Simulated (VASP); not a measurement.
Set up this calculation in VASP 6.6.1, as the native input.

```yaml
Task: single point
Functional: PBE
Potentials_or_basis: VASP PAW PBE potentials, release 64 (Nb_sv, Rh_pv)
Cutoff: 520 eV
k_mesh: 2 × 3 × 3
Occupations: gaussian, width 0.1 eV
Spin: no spin polarisation
Dipole_correction: no
Further_INCAR_settings: LREAL = Auto; ALGO = Fast; EDIFF = 1e-07; NBANDS = 118
```

The structure of Nb7Rh8 (a cell with a defect) lies in POSCAR:

```
Nb7Rh8
1.0
    9.0259360000      0.0000000000      0.0000000000
    0.0000000000      5.6297020000      0.0000000000
    0.0000000000      0.0000000000      4.8111640000
Nb Rh
7 8
Direct
    0.1879815013      0.0002554309      1.1006633738
    0.1095765580      0.5002604045      0.1747622821
    0.3794333352      0.5002517007      0.8313231476
    0.5936270765      0.0002566743      0.1567069840
    0.8850590122      0.0002540099      0.8398084123
    0.6410567281      0.5002543652      0.2012914131
    0.8717320841      0.5002552533      0.7777791403
    0.1273703913      0.2478301693      0.6588249746
    0.3790102212      0.2582404895      0.3405859788
    0.1273690618      0.7526881529      0.6588212333
    0.3790112183      0.7422662869      0.3405839003
    0.6217832699      0.2417884641      0.6905247878
    0.8763413567      0.2368725734      0.3066893999
    0.6217830483      0.7587207991      0.6905249956
    0.8763388085      0.7636409529      0.3066879450
```

These files were run (other wordings do the same):

INCAR

```
SYSTEM = Nb7Rh8
PREC = Accurate
ENCUT = 520
EDIFF = 1E-7
ISMEAR = 0
SIGMA = 0.1
LREAL = Auto
LASPH = .TRUE.
NELM = 100
ALGO = Fast
ISIF = 2
LWAVE = .FALSE.
LCHARG = .FALSE.
GGA = PE
NBANDS = 118
```

KPOINTS

```
regular mesh
0
G
  2 3 3
  0 0 0
```

Potentials or basis: VASP PAW PBE potentials, release 64 (Nb_sv, Rh_pv).

Run with:

```console
$ cat potpaw_PBE.64/Nb_sv/POTCAR potpaw_PBE.64/Rh_pv/POTCAR > POTCAR
$ mpirun -np 1 vasp_std > vasp.out
```

Results of the run:

```yaml
Pressure: 2.1 GPa
Largest_force: 0.698 eV/Å
Band_gap_on_the_k_mesh: none (metal or under the smearing width)
```

Caveat: the k mesh is coarse (spacing up to 0.44 Å⁻¹), so the values aren't converged.

Wall time 12 min on 1 thread of AMD EPYC 9R45 96-Core Processor (Zen 5) (shared host), peak memory 0.39 GiB.
